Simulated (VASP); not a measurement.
# TaO2 (Cmmm) in VASP: single point with PBEsol

Aim: the single point of TaO2 with PBEsol.

Everything below comes from runs of VASP 6.6.1. Logs are shortened: lines on timing, memory, paths and dates and some standing lists are left out, and cuts for length are marked.

## Step 1: The cell of the first run

Symmetry: Cmmm, No. 65, orthorhombic system. The conventional cell has a = 6.879 Å, b = 7.124 Å, c = 2.851 Å, α = 90.00°, β = 90.00°, γ = 90.00°. Within 2.6 Å of Ta (site symmetry mmm) lie 6 O at 1.97 to 2.08 Å. Within 2.7 Å of Ta (site symmetry mmm) lie 6 O at 2.04 to 2.05 Å. O (site symmetry 2mm) has 3 Ta at 1.97 to 2.05 Å within 2.6 Å. Within 2.7 Å of O (site symmetry m2m) lie 3 Ta at 2.04 to 2.08 Å.

## Step 2: Single point, PBEsol (strain +0.0350 x Voigt [0, 0, 0, 0, 0, 1])

Input file INCAR:

```
PREC = Accurate
ENCUT = 520
EDIFF = 1E-6
ISMEAR = 0
SIGMA = 0.15
LREAL = False
LASPH = True
NELM = 100
ALGO = Normal
ISIF = 2
LWAVE = False
LCHARG = True
GGA = PS
LELF = True
LVHAR = True
NBANDS = 32
```

Input file KPOINTS:

```
regular mesh
0
Gamma
  10 10 16
```

Input file POSCAR:

```
TaO2
1.0
    4.9509447791      0.0866415336      0.0000000000
    0.0866415336      4.9509447791      0.0000000000
    0.0000000000      0.0000000000      2.8508241367
Ta O
2 4
Direct
    0.0000000000      0.0000000000      0.5000000000
    0.5000000000      0.5000000000      0.0000000000
    0.7134360097      0.2865639903      0.5000000000
    0.2865639903      0.7134360097      0.5000000000
    0.2134360097      0.2134360097      0.0000000000
    0.7865639903      0.7865639903      0.0000000000
```

Potentials or basis: VASP PAW PBE potentials, release 64 (Ta_pv, O).

Run with:

```console
cat potpaw_PBE.64/Ta_pv/POTCAR potpaw_PBE.64/O/POTCAR > POTCAR
mpirun -np 1 vasp_std > vasp.out
```

OUTCAR:

```text
PREC = Accurate
   ENCUT = 520
   EDIFF = 1E-6
   ISMEAR = 0
   LREAL = False
   LASPH = True
   NELM = 100
   ISIF = 2
   GGA = PS

 ion  position               nearest neighbor table
   1  0.000  0.000  0.500-   3 1.97   4 1.97   5 2.08   6 2.08   5 2.08   6 2.08
   2  0.500  0.500  0.000-   5 2.04   6 2.04   3 2.05   4 2.05   3 2.05   4 2.05
   3  0.713  0.287  0.500-   1 1.97   2 2.05   2 2.05
   4  0.287  0.713  0.500-   1 1.97   2 2.05   2 2.05
   5  0.213  0.213  0.000-   2 2.04   1 2.08   1 2.08
   6  0.787  0.787  0.000-   2 2.04   1 2.08   1 2.08

  LATTYP: Found a base centered orthorhombic cell.
 ALAT       =     6.8791636213
 B/A-ratio  =     1.0356234097
 C/A-ratio  =     0.4144143523

  Lattice vectors:

 A1 = (  -0.0866415336,  -4.9509447791,   0.0000000000)
 A2 = (   4.9509447791,   0.0866415336,   0.0000000000)
 A3 = (   0.0000000000,   0.0000000000,   2.8508241367)

Analysis of symmetry for initial positions (statically):
=====================================================================
 Subroutine PRICEL returns:
 Original cell was already a primitive cell.

 Routine SETGRP: Setting up the symmetry group for a
 base centered orthorhombic supercell.

 Subroutine GETGRP returns: Found  8 space group operations
 (whereof  8 operations were pure point group operations)
 out of a pool of  8 trial point group operations.

The static configuration has the point symmetry D_2h.

Analysis of symmetry for dynamics (positions and initial velocities):
=====================================================================
 Subroutine PRICEL returns:
 Original cell was already a primitive cell.

 Routine SETGRP: Setting up the symmetry group for a
 base centered orthorhombic supercell.

 Subroutine GETGRP returns: Found  8 space group operations
 (whereof  8 operations were pure point group operations)
 out of a pool of  8 trial point group operations.

The dynamic configuration has the point symmetry D_2h.

 Subroutine INISYM returns: Found  8 space group operations
 (whereof  8 operations are pure point group operations),
 and found     1 'primitive' translations

----------------------------------------------------------------------------------------

                                     Primitive cell

  volume of cell :      69.8576

  direct lattice vectors                    reciprocal lattice vectors
[... 91 lines left out ...]
   LSORBIT =      F    spin-orbit coupling
   LASPH  =      T    aspherical Exc in radial PAW
   ENCUT  =  520.0 eV  38.22 Ry    6.18 a.u.   9.21  9.21  5.30*2*pi/ulx,y,z
   NELM   =    100;   NELMIN=  2; NELMDL= -5     # of ELM steps
   EDIFF  = 0.1E-05   stopping-criterion for ELM
   LREAL  =      F    real-space projection
   EDIFFG = 0.1E-04   stopping-criterion for IOM
   NSW    =      0    number of steps for IOM
   IBRION =     -1    ionic relax: 0-MD 1-quasi-New 2-CG
   NFREE  =      0    steps in history (QN), initial steepest desc. (CG)
   ISIF   =      2    stress and relaxation
   ISYM   =      2    0-nonsym 1-usesym 2-fastsym
   POTIM  = 0.5000    time-step for ionic-motion
   TEBEG  =    0.0;   TEEND  =   0.0 temperature during run
   PSTRESS=    0.0 pullay stress
   NELECT =      46.0000    total number of electrons
   NUPDOWN=      -1.0000    fix difference up-down
   EMIN   =  10.00;   EMAX   =-10.00  energy-range for DOS
   EFERMI =   0.00;   METHOD = LEGACY
   ISMEAR =     0;   SIGMA  =   0.15  broadening in eV -4-tet -1-fermi 0-gaus
   EFERMI_NEDOS =   21; number of points for ismear=-14 and -15
   IALGO  =     38    algorithm
   IMIX   =      4    mixing-type and parameters
     AMIX     =   0.40;   BMIX     =  1.00
     AMIX_MAG =   1.60;   BMIX_MAG =  1.00
  volume/ion in A,a.u.               =      11.64        78.57
  Fermi-wavevector in a.u.,A,eV,Ry     =   1.424261  2.691463 27.599682  2.028519
  Thomas-Fermi vector in A             =   2.544771
   LORBIT       =      0    0 simple, 1 ext, 2 COOP (PROOUT), +10 PAW based schemes
   GGA     = PS    functional components
   LHFCALC =     F    Hartree Fock is set to
   AEXX    =    0.0000 exact exchange contribution
   IVDW    =     0    specifies the selected vdW correction
   LEPSILON=     F    determine dielectric tensor
   LRPA    =     F    only Hartree local field effects (RPA)
 non-spin polarized calculation
 Gauss-broadening in eV      SIGMA  =   0.15
  energy-cutoff  :      520.00
  volume of cell :       69.86
 maximum number of plane-waves:      1904
 NGX is ok and might be reduce to    40
   NGX = 19   NGY = 19   NGZ = 11

 number of electron      45.9999988 magnetization

 Free energy of the ion-electron system (eV)
  ---------------------------------------------------
  ext. energy  EPLUGINS =         0.00000000
  ---------------------------------------------------
  free energy    TOTEN  =       -61.69555565 eV

  energy without entropy =      -61.67070107  energy(sigma->0) =      -61.68312836

 E-fermi :   5.6044     XC(G=0): -11.7278

 val. band max:        5.6044206064   @ k =   0.4000   0.3000   0.4375
 cond. band min:       5.6081169048   @ k =   0.3000   0.0000   0.3125
 fundamental gap:      0.0036962984
 Fermi energy:         5.6044282843

 k-point     1 :       0.0000    0.0000    0.0000
  band No.  band energies     occupation
      1     -30.8893      2.00000
      2     -30.8164      2.00000
      3     -30.5975      2.00000
      4     -30.4587      2.00000
      5     -30.2147      2.00000
      6     -30.0791      2.00000
[... 829 lines left out ...]
     31      11.2502      0.00000
     32      12.0748      0.00000

 [... further k-points ...]
[... 5 lines left out ...]
  --------------------------------------------------------------------------------------
  -------------------------------------------------------------------------------------
  Total        0.5208241      0.5208241      0.6180284     -4.3605864      0.0000000      0.0000000
  in kB       11.9450525     11.9450525     14.1744253   -100.0096502      0.0000000      0.0000000
  external PRESSURE =      12.6881768 kB  Pullay stress =       0.0000000 kB

 VOLUME and BASIS-vectors are now :
 -----------------------------------------------------------------------------
  energy-cutoff  :      520.00
  volume of cell :       69.86
      direct lattice vectors                 reciprocal lattice vectors
     4.950944779  0.086641534  0.000000000     0.202043527 -0.003535762  0.000000000
     0.086641534  4.950944779  0.000000000    -0.003535762  0.202043527  0.000000000
     0.000000000  0.000000000  2.850824137     0.000000000  0.000000000  0.350775759

 POSITION                                       TOTAL-FORCE (eV/Angst)
 -----------------------------------------------------------------------------------
      0.00000      0.00000      1.42541         0.000000     -0.000000      0.000000
      2.51879      2.51879      0.00000         0.000000     -0.000000      0.000000
      3.55701      1.48058      1.42541        -0.154165      0.154165      0.000000
      1.48058      3.55701      1.42541         0.154165     -0.154165      0.000000
      1.07520      1.07520      0.00000         0.097163      0.097163      0.000000
      3.96238      3.96238      0.00000        -0.097163     -0.097163     -0.000000
 -----------------------------------------------------------------------------------
    total drift:                                0.000000     -0.000000      0.000000

  FREE ENERGIE OF THE ION-ELECTRON SYSTEM (eV)
  ---------------------------------------------------
  free  energy   TOTEN  =       -61.6955556528 eV

  energy  without entropy=      -61.6707010724  energy(sigma->0) =      -61.68312836
```

stdout:

```text
POSCAR found type information on POSCAR TaO
 POSCAR found :  2 types and       6 ions
 scaLAPACK will be used
 -----------------------------------------------------------------------------
|                                                                             |
|                                                                             |
|     You enforced a specific xc type in the INCAR file but a different       |
|     I HOPE YOU KNOW WHAT YOU ARE DOING!                                     |
|                                                                             |
 -----------------------------------------------------------------------------

 LDA part: xc-table for (Slater+PW92), standard interpolation
 POSCAR, INCAR and KPOINTS ok, starting setup
 FFT: planning ... GRIDC
 FFT: planning ... GRID_SOFT
 FFT: planning ... GRID
 WAVECAR not read
 entering main loop
```

It took 10 min on 1 thread of Oxide Virtual Turin-like, shared host; peak memory 0.52 GiB.

Results:

- Free energy: -61.6956 eV
- Pressure: 1.3 GPa
- Largest force: 0.218 eV/Å
- Band gap on the k mesh: zero (band 23 reaches 6.72 eV, above the bottom of band 24 at 4.09 eV)

Forces in eV/Å, atoms in the order of the input:
```
Ta   0.000  0.000  0.000
Ta   0.000  0.000  0.000
O   -0.154  0.154  0.000
O    0.154 -0.154  0.000
O    0.097  0.097  0.000
O   -0.097 -0.097  0.000
```

Levels at points of the mesh, in eV from the Fermi level:
| k point | band 19 | band 20 | band 21 | band 22 | band 23 | band 24 | band 25 | band 26 | band 27 | band 28 |
| --- | --- | --- | --- | --- | --- | --- | --- | --- | --- | --- |
| (0.00, 0.00, 0.00) | -4.08 | -3.92 | -3.67 | -3.23 | -1.78 | -1.37 | 0.44 | 1.72 | 1.76 | 2.86 |
| (0.50, 0.00, 0.00) | -4.74 | -4.20 | -3.96 | -3.94 | -0.85 | -0.70 | 2.27 | 2.31 | 2.44 | 2.66 |
| (0.50, 0.50, 0.00) | -4.75 | -4.72 | -4.32 | -3.83 | -1.71 | -1.52 | 1.79 | 1.81 | 2.57 | 2.85 |
| (0.00, 0.00, 0.50) | -5.72 | -5.34 | -4.66 | -4.28 | 1.12 | 1.20 | 1.46 | 1.70 | 4.17 | 4.39 |
| (0.50, 0.00, 0.50) | -5.09 | -4.99 | -4.45 | -4.17 | -0.62 | -0.53 | 2.02 | 2.40 | 4.12 | 4.45 |
| (0.50, 0.50, 0.50) | -4.99 | -4.40 | -3.96 | -3.85 | 0.62 | 0.72 | 0.89 | 1.26 | 4.22 | 4.38 |

Caveat: the cell differs from its parent crystal (strain +0.0350 x Voigt [0, 0, 0, 0, 0, 1]); the PAW data sets were made with another functional, which shifts forces and pressure a little; spin-orbit coupling is left out, which moves the levels of the heavy elements.
